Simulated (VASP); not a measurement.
A run of VASP 6.6.1:

The input POSCAR:

```
YTe
1.0
    0.0000000000      3.0242320000      3.0242320000
    3.0242320000      0.0000000000      3.0242320000
    3.0242320000      3.0242320000      0.0000000000
Y Te
1 1
Direct
    0.0000000000      0.0000000000      0.0000000000
    0.5000000000      0.5000000000      0.5000000000
```

INCAR.step1

```
SYSTEM = YTe
ALGO     = Normal         ! electronic algorithm
EDIFF    = 1E-6           ! SCF threshold, eV
ENCUT    = 520            ! plane-wave cutoff, eV
GGA      = PE             ! functional
ISIF     = 2              ! what is computed and relaxed
ISMEAR   = -1             ! smearing method
LASPH    = .TRUE.         ! aspherical terms in the spheres
LCHARG   = .TRUE.         ! write CHGCAR
LMAXMIX  = 4              ! l up to which the mixer works
LREAL    = .FALSE.        ! projectors in reciprocal space
LWAVE    = .FALSE.        ! write WAVECAR
NBANDS   = 16             ! bands
NELM     = 80             ! most SCF steps
PREC     = Accurate       ! precision mode
SIGMA    = 0.1            ! smearing width, eV
```

The input KPOINTS.step1:

```
k-points
0
G
  10 10 10
  0 0 0
```

The input INCAR.step2:

```
SYSTEM = YTe
ALGO     = Normal         ! electronic algorithm
EDIFF    = 1E-6           ! SCF threshold, eV
ENCUT    = 520            ! plane-wave cutoff, eV
GGA      = PE             ! functional
ICHARG   = 11             ! starting density
ISIF     = 2              ! what is computed and relaxed
ISMEAR   = -5             ! smearing method
LASPH    = .TRUE.         ! aspherical terms in the spheres
LCHARG   = .FALSE.        ! write CHGCAR
LMAXMIX  = 4              ! l up to which the mixer works
LORBIT   = 11             ! projections on sites
LREAL    = .FALSE.        ! projectors in reciprocal space
LWAVE    = .FALSE.        ! write WAVECAR
NBANDS   = 16             ! bands
NEDOS    = 2001           ! points of the DOS
NELM     = 80             ! most SCF steps
PREC     = Accurate       ! precision mode
SIGMA    = 0.1            ! smearing width, eV
```

The input KPOINTS.step2:

```
k-points
0
G
  15 15 15
  0 0 0
```

Potentials or basis: VASP PAW PBE potentials, release 64 (Y_sv, Te).

The run is started by

```console
$ cat potpaw_PBE.64/Y_sv/POTCAR potpaw_PBE.64/Te/POTCAR > POTCAR
$ cp INCAR.step1 INCAR
$ cp KPOINTS.step1 KPOINTS
$ mpirun -np 1 vasp_std > vasp.out
$ cp INCAR.step2 INCAR
$ cp KPOINTS.step2 KPOINTS
$ mpirun -np 1 vasp_std > vasp.out
```

Hardware: 1 thread of Intel(R) Xeon(R) 6975P-C (Granite Rapids), on a shared host.

Question: Estimate the wall time of this run.

Answer: Run time: 37 s on 1 thread of Intel(R) Xeon(R) 6975P-C (Granite Rapids) (shared host), peak memory 0.26 GiB. Counts: scf iterations 8, k points 120.
